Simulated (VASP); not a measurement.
# MnBr2 (P-3m1) in VASP: single point with PBEsol+U

Aim: the single point of MnBr2 with PBEsol+U.

Program: VASP 6.6.1. These are calculated values, not measurements. Logs are shortened: lines on timing, memory, paths and dates and some standing lists are left out, and cuts for length are marked.

### Step 1. The cell of the first run

Symmetry: P-3m1, No. 164, trigonal system. The conventional cell has a = 3.820 Å, b = 3.820 Å, c = 6.190 Å, α = 90.00°, β = 90.00°, γ = 120.00°. Mn (site symmetry -3m) has 6 Br at 2.69 Å within 3.6 Å. Br (site symmetry 3m) has 3 Mn at 2.69 Å within 3.6 Å.

### Step 2. Single point, PBEsol+U, collinear spin, ferromagnetic start

Contents of INCAR:

```
  ALGO = Normal
  EDIFF = 1E-6
  ENCUT = 520
  GGA = PS
  ISIF = 2
  ISMEAR = -1
  ISPIN = 2
  LASPH = T
  LCHARG = T
  LDAU = T
  LDAUJ = 0 0
  LDAUL = 2 -1
  LDAUPRINT = 1
  LDAUTYPE = 2
  LDAUU = 4 0
  LELF = T
  LMAXMIX = 4
  LORBIT = 11
  LREAL = F
  LVHAR = T
  LWAVE = F
  MAGMOM = 5 0.06 0.06
  NBANDS = 24
  NELM = 150
  PREC = Accurate
  SIGMA = 0.02
```

Contents of KPOINTS:

```
k-points
0
Gamma
  8 8 6
```

Contents of POSCAR:

```
MnBr2
1.0
    3.8200000000      0.0000000000      0.0000000000
   -1.9100000000      3.3082170425      0.0000000000
    0.0000000000      0.0000000000      6.1900000000
Mn Br
1 2
Direct
    0.0000000000      0.0000000000      0.0000000000
    0.3333333333      0.6666666667      0.2500000000
    0.6666666667      0.3333333333      0.7500000000
```

Potentials or basis: VASP PAW PBE potentials, release 64 (Mn_pv, Br).

On the command line:

```bash
$ cat potpaw_PBE.64/Mn_pv/POTCAR potpaw_PBE.64/Br/POTCAR > POTCAR
$ mpirun -np 1 vasp_std > vasp.out
```

OUTCAR:

```text
EDIFF = 1E-6
   ENCUT = 520
   GGA = PS
   ISIF = 2
   ISMEAR = -1
   ISPIN = 2
   LASPH = T
   LORBIT = 11
   LREAL = F
   NELM = 150
   PREC = Accurate

 ion  position               nearest neighbor table
   1  0.000  0.000  0.000-   2 2.69   3 2.69   3 2.69   2 2.69   3 2.69   2 2.69
   2  0.333  0.667  0.250-   1 2.69   1 2.69   1 2.69
   3  0.667  0.333  0.750-   1 2.69   1 2.69   1 2.69

  LATTYP: Found a hexagonal cell.
 ALAT       =     3.8200000000
 C/A-ratio  =     1.6204188482

  Lattice vectors:

 A1 = (   3.8200000000,   0.0000000000,   0.0000000000)
 A2 = (  -1.9100000000,   3.3082170425,   0.0000000000)
 A3 = (   0.0000000000,   0.0000000000,   6.1900000000)

Analysis of symmetry for initial positions (statically):
=====================================================================
 Subroutine PRICEL returns:
 Original cell was already a primitive cell.

 Routine SETGRP: Setting up the symmetry group for a
 hexagonal supercell.

 Subroutine GETGRP returns: Found 12 space group operations
 (whereof 12 operations were pure point group operations)
 out of a pool of 24 trial point group operations.

The static configuration has the point symmetry D_3d.

Analysis of symmetry for dynamics (positions and initial velocities):
=====================================================================
 Subroutine PRICEL returns:
 Original cell was already a primitive cell.

 Routine SETGRP: Setting up the symmetry group for a
 hexagonal supercell.

 Subroutine GETGRP returns: Found 12 space group operations
 (whereof 12 operations were pure point group operations)
 out of a pool of 24 trial point group operations.

The dynamic configuration has the point symmetry D_3d.

Analysis of structural, dynamic, and magnetic symmetry:
=====================================================================
 Subroutine PRICEL returns:
 Original cell was already a primitive cell.

 Routine SETGRP: Setting up the symmetry group for a
[... 173 lines left out ...]
  o =  0.0122  v =  0.0000  0.0000  0.0000  0.0000  0.0000  0.0000  0.5887  0.0000  0.0000  0.8084      0.0000  0.0000  0.0000  0.0000  0.0000  0.0000  0.0000  0.0000  0.0000  0.0000
  o =  0.0725  v =  0.0000  0.0000  0.0000  0.0000  0.0000  0.5887  0.0000  0.0000 -0.8084  0.0000      0.0000  0.0000  0.0000  0.0000  0.0000  0.0000  0.0000  0.0000  0.0000  0.0000
  o =  0.0725  v =  0.0000  0.0000  0.0000  0.0000  0.0000  0.0000  0.8084 -0.0000 -0.0000 -0.5887      0.0000  0.0000  0.0000  0.0000  0.0000  0.0000  0.0000  0.0000  0.0000  0.0000
  o =  0.9342  v = -0.8201  0.0000 -0.0000 -0.5722  0.0000  0.0000  0.0000  0.0000  0.0000  0.0000      0.0000  0.0000  0.0000  0.0000  0.0000  0.0000  0.0000  0.0000  0.0000  0.0000
  o =  0.9342  v =  0.0000 -0.5722  0.0000 -0.0000 -0.8201  0.0000  0.0000  0.0000  0.0000  0.0000      0.0000  0.0000  0.0000  0.0000  0.0000  0.0000  0.0000  0.0000  0.0000  0.0000
  o =  0.9351  v =  0.0000  0.0000  1.0000 -0.0000  0.0000  0.0000  0.0000  0.0000  0.0000  0.0000      0.0000  0.0000  0.0000  0.0000  0.0000  0.0000  0.0000  0.0000  0.0000  0.0000
  o =  0.9601  v = -0.5722  0.0000  0.0000  0.8201  0.0000  0.0000  0.0000  0.0000  0.0000  0.0000      0.0000  0.0000  0.0000  0.0000  0.0000  0.0000  0.0000  0.0000  0.0000  0.0000
  o =  0.9601  v =  0.0000  0.8201 -0.0000  0.0000 -0.5722  0.0000  0.0000  0.0000  0.0000  0.0000      0.0000  0.0000  0.0000  0.0000  0.0000  0.0000  0.0000  0.0000  0.0000  0.0000

 number of electron      27.0000012 magnetization       5.0000071

 Free energy of the ion-electron system (eV)
  ---------------------------------------------------
  ext. energy  EPLUGINS =         0.00000000
  ---------------------------------------------------
  free energy    TOTEN  =       -14.48106418 eV

  energy without entropy =      -14.48106418  energy(sigma->0) =      -14.48106418

 E-fermi :   2.0839     XC(G=0):  -9.1329

 val. band max:        1.6298707975   @ k =   0.0000   0.0000   0.5000
 cond. band min:       4.7179531181   @ k =   0.5000   0.0000   0.0000
 fundamental gap:      3.0880823206
 Fermi energy:         2.0839009801

 spin component 1

 k-point     1 :       0.0000    0.0000    0.0000
  band No.  band energies     occupation
      1     -47.8475      1.00000
      2     -47.8475      1.00000
      3     -47.8450      1.00000
      4     -13.0050      1.00000
      5     -12.2901      1.00000
      6      -3.3192      1.00000
[... 1289 lines left out ...]
     23      12.4101      0.00000
     24      14.5325      0.00000

 [... further k-points ...]

------------------------ aborting loop because EDIFF is reached ----------------------------------------

  FORCE on cell =-STRESS in cart. coord.  units (eV):
  Direction    XX          YY          ZZ          XY          YZ          ZX
  --------------------------------------------------------------------------------------
  -------------------------------------------------------------------------------------
  Total        0.1338456      0.1338456     -0.0659159      0.0000000      0.0000000     -0.0000000
  in kB        2.7413630      2.7413630     -1.3500597      0.0000000      0.0000000     -0.0000000
  external PRESSURE =       1.3775555 kB  Pullay stress =       0.0000000 kB

 VOLUME and BASIS-vectors are now :
 -----------------------------------------------------------------------------
  energy-cutoff  :      520.00
  volume of cell :       78.23
      direct lattice vectors                 reciprocal lattice vectors
     3.820000000  0.000000000  0.000000000     0.261780105  0.151138814  0.000000000
    -1.910000000  3.308217042  0.000000000     0.000000000  0.302277628  0.000000000
     0.000000000  0.000000000  6.190000000     0.000000000  0.000000000  0.161550889

 POSITION                                       TOTAL-FORCE (eV/Angst)
 -----------------------------------------------------------------------------------
      0.00000      0.00000      0.00000         0.000000      0.000000      0.000000
     -0.00000      2.20548      1.54750        -0.000000      0.000000     -0.192495
      1.91000      1.10274      4.64250         0.000000      0.000000      0.192495
 -----------------------------------------------------------------------------------
    total drift:                               -0.000000     -0.000000     -0.000000

  FREE ENERGIE OF THE ION-ELECTRON SYSTEM (eV)
  ---------------------------------------------------
  free  energy   TOTEN  =       -14.4810641807 eV

  energy  without entropy=      -14.4810641807  energy(sigma->0) =      -14.48106418

 total charge

# of ion       s       p       d       tot
------------------------------------------
    1        0.208   6.156   4.888  11.252
    2        1.605   3.243   0.017   4.865
    3        1.605   3.243   0.017   4.865
--------------------------------------------------
tot          3.419  12.641   4.923  20.983

 magnetization (x)

# of ion       s       p       d       tot
------------------------------------------
    1        0.035   0.028   4.533   4.596
    2        0.006   0.043   0.005   0.054
    3        0.006   0.043   0.005   0.054
--------------------------------------------------
tot          0.047   0.114   4.542   4.703
```

Run time: 2.5 min. Hardware: 1 thread of Intel Xeon Platinum 8259CL at 2.50GHz (Skylake/Cascade Lake), shared host; peak memory 0.3 GiB.

Results:

* Free energy: -14.4811 eV
* Pressure: 0.1 GPa
* Largest force: 0.192 eV/Å
* Band gap on the k mesh: 3.09 eV (least direct gap 3.21 eV)
* Net moment: 5.00 μB per cell
* Site moments: Mn +4.60; Br +0.05 μB
* Valence electrons inside the program's atomic spheres: Mn 11.25; Br 4.87

Forces on the atoms (eV/Å):
```
Mn   0.000  0.000  0.000
Br   0.000  0.000 -0.192
Br   0.000  0.000  0.192
```

Stress tensor (GPa, compression positive):
```
 0.27  0.00  0.00
 0.00  0.27  0.00
 0.00  0.00 -0.14
```

Eigenvalues of the final occupation matrices:
```
    site  spin  trace               eigenvalues
site 1 d     1   4.72  0.93 0.93 0.94 0.96 0.96
site 1 d     2   0.18  0.01 0.01 0.01 0.07 0.07
```

Caveat: the PAW data sets were made with another functional, which shifts forces and pressure a little; this functional lacks dispersion, which binds layers or chains, so the pressure and a relaxed spacing across them are unreliable.
